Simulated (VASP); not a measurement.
# AgB2 (P6/mmm) in VASP: notebook, part 3 of 3

VASP 6.6.1. The steps go on from the part before.

## Step 4: Relaxation of cell and atoms, LDA

Contents of INCAR:

```
SYSTEM = AgB2
ALGO = Normal
EDIFF = 1E-6
EDIFFG = -0.02
ENCUT = 600
GGA = CA
IBRION = 2
ISIF = 3
ISMEAR = -5
LASPH = .True.
LCHARG = .False.
LREAL = Auto
LWAVE = .False.
NBANDS = 12
NELM = 80
NSW = 40
PREC = Accurate
SIGMA = 0.005
```

Contents of KPOINTS:

```
k-points
0
Gamma
  10 10 8
  0 0 0
```

Contents of POSCAR:

```
AgB2
1.0
    3.0000000000      0.0000000000      0.0000000000
   -1.5000000000      2.5980762114      0.0000000000
    0.0000000000      0.0000000000      3.2400000000
Ag B
1 2
Direct
    0.0000000000      0.0000000000      0.0000000000
    0.6666666667      0.3333333333      0.5000000000
    0.3333333333      0.6666666667      0.5000000000
```

Potentials or basis: VASP PAW LDA potentials, release 64 (Ag, B).

Run with:

```console
$ cat potpaw_LDA.64/Ag/POTCAR potpaw_LDA.64/B/POTCAR > POTCAR
$ mpirun -np 1 vasp_std > vasp.out
```

OUTCAR:

```text
SYSTEM = AgB2
   EDIFF = 1E-6
   EDIFFG = -0.02
   ENCUT = 600
   GGA = CA
   IBRION = 2
   ISIF = 3
   ISMEAR = -5
   LASPH = .True.
   LREAL = Auto
   NELM = 80
   NSW = 40
   PREC = Accurate

 ion  position               nearest neighbor table
   1  0.000  0.000  0.000-   2 2.37   3 2.37   2 2.37   3 2.37   2 2.37   2 2.37   3 2.37   3 2.37
                             2 2.37   2 2.37   3 2.37   3 2.37
   2  0.667  0.333  0.500-   3 1.73   3 1.73   3 1.73   1 2.37   1 2.37   1 2.37   1 2.37   1 2.37
                             1 2.37
   3  0.333  0.667  0.500-   2 1.73   2 1.73   2 1.73   1 2.37   1 2.37   1 2.37   1 2.37   1 2.37
                             1 2.37

  LATTYP: Found a hexagonal cell.
 ALAT       =     3.0000000000
 C/A-ratio  =     1.0800000000

  Lattice vectors:

 A1 = (   3.0000000000,   0.0000000000,   0.0000000000)
 A2 = (  -1.5000000000,   2.5980762114,   0.0000000000)
 A3 = (   0.0000000000,   0.0000000000,   3.2400000000)

Analysis of symmetry for initial positions (statically):
=====================================================================
 Subroutine PRICEL returns:
 Original cell was already a primitive cell.

 Routine SETGRP: Setting up the symmetry group for a
 hexagonal supercell.

 Subroutine GETGRP returns: Found 24 space group operations
 (whereof 24 operations were pure point group operations)
 out of a pool of 24 trial point group operations.

The static configuration has the point symmetry D_6h.

Analysis of symmetry for dynamics (positions and initial velocities):
=====================================================================
 Subroutine PRICEL returns:
 Original cell was already a primitive cell.

 Routine SETGRP: Setting up the symmetry group for a
 hexagonal supercell.

 Subroutine GETGRP returns: Found 24 space group operations
 (whereof 24 operations were pure point group operations)
 out of a pool of 24 trial point group operations.

The dynamic configuration has the point symmetry D_6h.

 Subroutine INISYM returns: Found 24 space group operations
 (whereof 24 operations are pure point group operations),
 and found     1 'primitive' translations

----------------------------------------------------------------------------------------

                                     Primitive cell

  volume of cell :      25.2533

  direct lattice vectors                    reciprocal lattice vectors
     3.000000000  0.000000000  0.000000000     0.333333333  0.192450090  0.000000000
    -1.500000000  2.598076211  0.000000000     0.000000000  0.384900179  0.000000000
     0.000000000  0.000000000  3.240000000     0.000000000  0.000000000  0.308641975

  length of vectors
     3.000000000  3.000000000  3.240000000     0.384900179  0.384900179  0.308641975

  position of ions in fractional coordinates (direct lattice)
     0.000000000  0.000000000  0.000000000
     0.666666667  0.333333333  0.500000000
     0.333333333  0.666666667  0.500000000

  ion indices of the primitive-cell ions
   primitive index   ion index
                 1           1
                 2           2
                 3           3

----------------------------------------------------------------------------------------

 KPOINTS: k-points

Automatic generation of k-mesh.
 Grid dimensions read from file:
 generate k-points for:   10   10    8

 Generating k-lattice:

[... 45 lines left out ...]
   k-points           NKPTS =     70   k-points in BZ     NKDIM =     70   number of bands    NBANDS=     12
   number of dos      NEDOS =    301   number of ions     NIONS =      3
   total plane-waves  NPLWV =  16128
   dimension x,y,z NGX =    24 NGY =   24 NGZ =   28
   dimension x,y,z NGXF=    48 NGYF=   48 NGZF=   56
   ions per type =               1   2
   NGX,Y,Z   is equivalent  to a cutoff of  13.30, 13.30, 14.37 a.u.
   NGXF,Y,Z  is equivalent  to a cutoff of  26.60, 26.60, 28.73 a.u.
 SYSTEM =  AgB2
   PREC   = accura    normal or accurate (medium, high low for compatibility)
   ISTART =      0    job   : 0-new  1-cont  2-samecut
   ICHARG =      2    charge: 1-file 2-atom 10-const
   ISPIN  =      1    spin polarized calculation?
   LNONCOLLINEAR =      F non collinear calculations
   LSORBIT =      F    spin-orbit coupling
   LASPH  =      T    aspherical Exc in radial PAW
   ENCUT  =  600.0 eV  44.10 Ry    6.64 a.u.   5.99  5.99  6.47*2*pi/ulx,y,z
   NELM   =     80;   NELMIN=  2; NELMDL= -5     # of ELM steps
   EDIFF  = 0.1E-05   stopping-criterion for ELM
   LREAL  =      T    real-space projection
   EDIFFG = -.2E-01   stopping-criterion for IOM
   NSW    =     40    number of steps for IOM
   IBRION =      2    ionic relax: 0-MD 1-quasi-New 2-CG
   NFREE  =      1    steps in history (QN), initial steepest desc. (CG)
   ISIF   =      3    stress and relaxation
   ISYM   =      2    0-nonsym 1-usesym 2-fastsym
   POTIM  = 0.5000    time-step for ionic-motion
   TEBEG  =    0.0;   TEEND  =   0.0 temperature during run
   PSTRESS=    0.0 pullay stress
   NELECT =      17.0000    total number of electrons
   NUPDOWN=      -1.0000    fix difference up-down
   EMIN   =  10.00;   EMAX   =-10.00  energy-range for DOS
   EFERMI =   0.00;   METHOD = LEGACY
   ISMEAR =    -5;   SIGMA  =   0.01  broadening in eV -4-tet -1-fermi 0-gaus
   EFERMI_NEDOS =   21; number of points for ismear=-14 and -15
   IALGO  =     38    algorithm
   IMIX   =      4    mixing-type and parameters
     AMIX     =   0.40;   BMIX     =  1.00
     AMIX_MAG =   1.60;   BMIX_MAG =  1.00
  volume/ion in A,a.u.               =       8.42        56.81
  Fermi-wavevector in a.u.,A,eV,Ry     =   1.434779  2.711340 28.008838  2.058591
  Thomas-Fermi vector in A             =   2.554150
   LORBIT       =      0    0 simple, 1 ext, 2 COOP (PROOUT), +10 PAW based schemes
   GGA     = CA    functional components
   LHFCALC =     F    Hartree Fock is set to
   AEXX    =    0.0000 exact exchange contribution
   IVDW    =     0    specifies the selected vdW correction
   LEPSILON=     F    determine dielectric tensor
   LRPA    =     F    only Hartree local field effects (RPA)
 conjugate gradient relaxation of ions
 non-spin polarized calculation
 Fermi weights with tetrahedron method with Bloechl corrections
  energy-cutoff  :      600.00
  volume of cell :       25.25
 maximum number of plane-waves:       862
 NGX is ok and might be reduce to    24
   NGX = 11   NGY = 11   NGZ = 13

--------------------------------------- Ionic step        1  -------------------------------------------

 number of electron      16.9999998 magnetization

 Free energy of the ion-electron system (eV)
  ---------------------------------------------------
  ext. energy  EPLUGINS =         0.00000000
  ---------------------------------------------------
  free energy    TOTEN  =       -16.20953372 eV

  energy without entropy =      -16.20953372  energy(sigma->0) =      -16.20953372

 E-fermi :  10.7149     XC(G=0): -13.4986

 val. band max:       10.7393859647   @ k =   0.2000  -0.0000   0.3750
 cond. band min:      10.7580859562   @ k =   0.2000   0.1000   0.5000
 fundamental gap:      0.0186999914
 Fermi energy:        10.7148940176

 k-point     1 :       0.0000    0.0000    0.0000
  band No.  band energies     occupation
      1      -3.5679      2.00000
      2       3.5079      2.00000
      3       4.0476      2.00000
      4       4.0476      2.00000
      5       5.6034      2.00000
      6       5.6034      2.00000
      7       7.4667      2.00000
      8      11.8156      0.00000
      9      11.8156      0.00000
     10      16.3073      0.00000
     11      16.3073      0.00000
     12      16.4268      0.00000
[... 449 lines left out ...]
  FREE ENERGIE OF THE ION-ELECTRON SYSTEM (eV)
  ---------------------------------------------------
  free  energy   TOTEN  =       -16.8045830602 eV

  energy  without entropy=      -16.8045830602  energy(sigma->0) =      -16.80458306

[... ionic steps 4 to 7 ...]

--------------------------------------- Ionic step        8  -------------------------------------------

 number of electron      17.0000002 magnetization

------------------------ aborting loop because EDIFF is reached ----------------------------------------
[... 69 lines left out ...]
--------------------------------------- Ionic step       10  -------------------------------------------

 number of electron      17.0000002 magnetization

 Free energy of the ion-electron system (eV)
  ---------------------------------------------------
  ext. energy  EPLUGINS =         0.00000000
  ---------------------------------------------------
  free energy    TOTEN  =       -17.06980888 eV

  energy without entropy =      -17.06980888  energy(sigma->0) =      -17.06980888

 E-fermi :   7.8178     XC(G=0): -12.5683

 val. band max:        7.9181879881   @ k =   0.3000   0.3000   0.3750
 cond. band min:       7.8588094769   @ k =   0.1000   0.1000   0.1250
 fundamental gap:     -0.0593785112
 Fermi energy:         7.8178212662

 k-point     1 :       0.0000    0.0000    0.0000
  band No.  band energies     occupation
      1      -4.6403      2.00000
      2       1.7741      2.00000
      3       2.7178      2.00000
      4       2.7178      2.00000
      5       3.7537      2.00000
      6       3.7537      2.00000
      7       3.9058      2.00000
      8       9.1260      0.00000
      9       9.1260      0.00000
     10       9.7239      0.00000
     11      15.2578      0.00000
     12      15.2578      0.00000
[... 375 lines left out ...]
  FREE ENERGIE OF THE ION-ELECTRON SYSTEM (eV)
  ---------------------------------------------------
  free  energy   TOTEN  =       -17.0698088823 eV

  energy  without entropy=      -17.0698088823  energy(sigma->0) =      -17.06980888

 reached required accuracy - stopping structural energy minimisation
```

OSZICAR:

```text
N       E                     dE             d eps       ncg     rms          rms(c)
DAV:   1     0.822781508748E+02    0.82278E+02   -0.91172E+03  1688   0.148E+03
DAV:   2    -0.181106863601E+02   -0.10039E+03   -0.94184E+02  1824   0.294E+02
DAV:   3    -0.206677419438E+02   -0.25571E+01   -0.25303E+01  2020   0.485E+01
[... 100 lines left out ...]
DAV:   3    -0.170698210190E+02    0.28176E-04   -0.84099E-06  1820   0.468E-02    0.188E-02
DAV:   4    -0.170698028698E+02    0.18149E-04   -0.49174E-06  1852   0.180E-02    0.264E-03
DAV:   5    -0.170698070500E+02   -0.41802E-05   -0.21112E-07   840   0.698E-03    0.272E-03
DAV:   6    -0.170698080569E+02   -0.10068E-05   -0.13466E-07   840   0.376E-03    0.515E-04
DAV:   7    -0.170698088823E+02   -0.82543E-06   -0.20187E-08   840   0.200E-03
  10 F= -.17069809E+02 E0= -.17069809E+02  d E =-.689573E-03
```

CONTCAR:

```text
AgB2
   1.00000000000000
     2.9842919565881583    0.0000000000000000   -0.0000000000000000
    -1.4921459782940791    2.5844726467600871    0.0000000000000000
    -0.0000000000000000   -0.0000000000000000    3.8978108840692545
  Ag              B
     1     2
Direct
     0.0000000000000000    0.0000000000000000    0.0000000000000000
     0.6666666667000030    0.3333333332999970    0.5000000000000000
     0.3333333332999970    0.6666666667000030    0.5000000000000000

  0.00000000E+00  0.00000000E+00  0.00000000E+00
  0.00000000E+00  0.00000000E+00  0.00000000E+00
  0.00000000E+00  0.00000000E+00  0.00000000E+00
```

It took 2.5 min on 1 thread of Intel Xeon Platinum 8559C (Emerald Rapids), shared host; peak memory 0.15 GiB.

What came out:

```yaml
Free_energy: -17.0698 eV
Relaxed_volume: 10.02 Å³/atom
Relaxed_cell: a = 2.984 Å, b = 2.984 Å, c = 3.898 Å, α = 90.00°, β = 90.00°, γ = 120.00°
Space_group_after_relaxing_to_0.05_Å: P6/mmm (No. 191)
Energy_gained_by_relaxing: 286.8 meV/atom
Ionic_steps: 10
Pressure_after_relaxing: -0.1 GPa
Band_gap_on_the_k_mesh: none (metal or under the smearing width)
```

Stress tensor (GPa, compression positive):
```
-0.24  0.00  0.00
 0.00 -0.24  0.00
 0.00  0.00  0.19
```

Step by step:
```csv
step,energy change (eV),largest force (eV/Å),pressure (GPa),volume (Å³)
1,0.0000,0.0000,40.31,25.25
2,-0.3914,0.0000,-19.52,33.76
3,-0.5950,0.0000,-4.31,30.12
4,-0.7976,0.0000,-2.19,30.04
5,-0.8571,0.0000,0.33,29.92
6,-0.8597,0.0000,1.24,29.88
7,-0.8596,0.0000,0.98,29.88
8,-0.8602,0.0000,-0.65,30.17
9,-0.8603,0.0000,-0.22,30.08
10,-0.8603,0.0000,-0.10,30.06
```

Final structure:
```yaml
crystal:
  lattice:
    - [2.98429, 0.00000, 0.00000]
    - [-1.49215, 2.58447, 0.00000]
    - [0.00000, 0.00000, 3.89781]
  atoms:
    - { symbol: Ag, position: [0.00000, 0.00000, 0.00000] }
    - { symbol: B, position: [0.66667, 0.33333, 0.50000] }
    - { symbol: B, position: [0.33333, 0.66667, 0.50000] }
```

Levels at points of the mesh, in eV from the Fermi level:
| k point | band 4 | band 5 | band 6 | band 7 | band 8 | band 9 | band 10 | band 11 | band 12 |
| --- | --- | --- | --- | --- | --- | --- | --- | --- | --- |
| (0.00, 0.00, 0.00) | -5.10 | -4.06 | -4.06 | -3.91 | 1.31 | 1.31 | 1.91 | 7.44 | 7.44 |
| (0.50, 0.00, 0.00) | -5.90 | -4.36 | -3.45 | -2.65 | -1.87 | 2.48 | 3.22 | 4.16 | 6.26 |
| (0.00, 0.00, 0.50) | -4.95 | -4.95 | -4.25 | -4.25 | 0.90 | 0.90 | 8.84 | 8.92 | 8.92 |
| (0.50, 0.00, 0.50) | -5.19 | -4.16 | -3.44 | -2.97 | -2.38 | -0.21 | 1.31 | 6.53 | 9.61 |

Caveat: the volume moved by over 15 % at a fixed basis, so the end points are rough; tetrahedron occupations give inexact forces and stress in metals.

## Step 5: Single point, r2SCAN

Contents of INCAR:

```
SYSTEM = AgB2
PREC = Accurate
ENCUT = 900
EDIFF = 1E-8
ISMEAR = 0
SIGMA = 0.02
LREAL = .False.
LASPH = .True.
NELM = 100
ALGO = Normal
ISIF = 2
LWAVE = .False.
LCHARG = .False.
METAGGA = R2SCAN
LMIXTAU = .True.
ADDGRID = .False.
```

Contents of KPOINTS:

```
regular mesh
0
Gamma
  7 7 6
  0 0 0
```

POSCAR is that of step 4.

Potentials or basis: VASP PAW PBE potentials, release 64 (Ag, B).

Run with:

```console
$ cat potpaw_PBE.64/Ag/POTCAR potpaw_PBE.64/B/POTCAR > POTCAR
$ mpirun -np 1 vasp_std > vasp.out
```

Wall time 48 s (1 thread of Intel Xeon 6975P-C (Granite Rapids), shared host); peak memory 0.19 GiB.

It converged, with:

- Free energy: -33.1301 eV
- Pressure: 53.2 GPa
- Band gap on the k mesh: none (metal or under the smearing width)

Stress tensor (GPa, compression positive):
```
41.98  0.00  0.00
 0.00 41.98  0.00
 0.00  0.00 75.80
```

Levels at points of the mesh, in eV from the Fermi level:
| k point | band 4 | band 5 | band 6 | band 7 | band 8 | band 9 | band 10 | band 11 | band 12 |
| --- | --- | --- | --- | --- | --- | --- | --- | --- | --- |
| (0.00, 0.00, 0.00) | -6.99 | -5.37 | -5.37 | -3.33 | 1.12 | 1.12 | 5.91 | 5.91 | 6.05 |
| (0.00, 0.00, 0.50) | -6.38 | -6.13 | -6.13 | -5.07 | -0.25 | -0.25 | 7.36 | 9.52 | 9.52 |

Caveat: the pressure on the cell as given is tens of GPa; the PAW data sets were made with another functional, which shifts forces and pressure a little.

## Step 6: The runs side by side

```tsv
task	level	potentials or basis	cell	k mesh	cutoff (eV)	smearing	other keys	gap on the mesh (eV)	pressure (GPa)	relaxed volume (Å³/atom)
relaxation of cell and atoms	vdW-DF-cx	VASP PAW PBE potentials, release 64 (Ag, B)	relaxed	10 × 10 × 8	600	fermi-dirac 0.05 eV	-	none	0.1	10.49
relaxation of cell and atoms	rev-vdW-DF2	VASP PAW PBE potentials, release 64 (Ag, B)	relaxed	10 × 10 × 8	600	fermi-dirac 0.05 eV	-	none	0.1	10.59
relaxation of cell and atoms	LDA	VASP PAW LDA potentials, release 64 (Ag, B)	relaxed	10 × 10 × 8	600	tetrahedron	ISMEAR = -5; SIGMA = 0.005; LREAL = Auto; NBANDS = 12	none	-0.1	10.02
single point	r2SCAN	VASP PAW PBE potentials, release 64 (Ag, B)	as given	7 × 7 × 6	900	gaussian 0.02 eV	-	none	53.2	-
```

Alike in all rows: no spin polarisation.

Caveats: the volume moved by over 15 % at a fixed basis, so the end points are rough (some runs); the PAW data sets were made with another functional, which shifts forces and pressure a little (some runs); tetrahedron occupations give inexact forces and stress in metals (some runs); the pressure on the cell as given is tens of GPa (some runs).

Total energies depend on the potentials used, so only differences within one code and one set of settings carry meaning.
